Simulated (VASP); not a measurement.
# Si: relaxation of the cell

Si, Fd-3m (no. 227), 2 atoms in the cell. PBEsol; PAW potentials Si (PBE set).

## Input

INCAR.step1:
```
SYSTEM = Si
PREC = Accurate
ENCUT = 440
EDIFF = 1E-8
ISMEAR = 0
SIGMA = 0.02
LREAL = .False.
LASPH = .True.
ALGO = Normal
NELM = 120
LWAVE = .False.
LCHARG = .False.
GGA = PS
IBRION = 2
ISIF = 3
NSW = 60
EDIFFG = -0.005
KPAR = 2
```

INCAR.step2, as INCAR.step1 but for:
```
- IBRION = 2
- EDIFFG = -0.005
+ IBRION = 1
+ EDIFFG = -0.001
```

KPOINTS:
```
k-points
0
Gamma
  10 10 10
```

POSCAR.step1:
```
Si
1.0
    0.0000000000      2.7218511865      2.7218511865
    2.7218511865      0.0000000000      2.7218511865
    2.7218511865      2.7218511865      0.0000000000
Si
2
Direct
    0.5000000000      0.5000000000      0.5000000000
    0.7500000000      0.7500000000      0.7500000000
```

Commands (each step's output is kept before the next begins):
```
cat potpaw_PBE.64/Si/POTCAR > POTCAR
cp INCAR.step1 INCAR
cp POSCAR.step1 POSCAR
mpirun -np 2 vasp_std > vasp.out
cp CONTCAR POSCAR
cp INCAR.step2 INCAR
mpirun -np 2 vasp_std > vasp.out
```

## Result

- Volume (A^3): 40.150
- Pressure left (GPa): 0.00
- Ionic steps: 4
- SCF steps in all: 43

Ionic steps:

| Step | Energy (eV) | Volume (A^3/atom) | Pressure (GPa) | SCF steps |
|---|---|---|---|---|
| 1 | -11.49267 | 20.1648 | -0.41 | 14 |
| 2 | -11.49280 | 20.0145 | 0.29 | 8 |
| 3 | -11.49290 | 20.0749 | 0.00 | 7 |
| 4 | -11.49289 | 20.0749 | 0.00 | 14 |

The volume after each pass is 20.0749, 20.0749 A^3/atom.

VASP 6.6.1 took 18 s on 2 cores (AMD EPYC 7R13 (Zen 3)), a shared host.
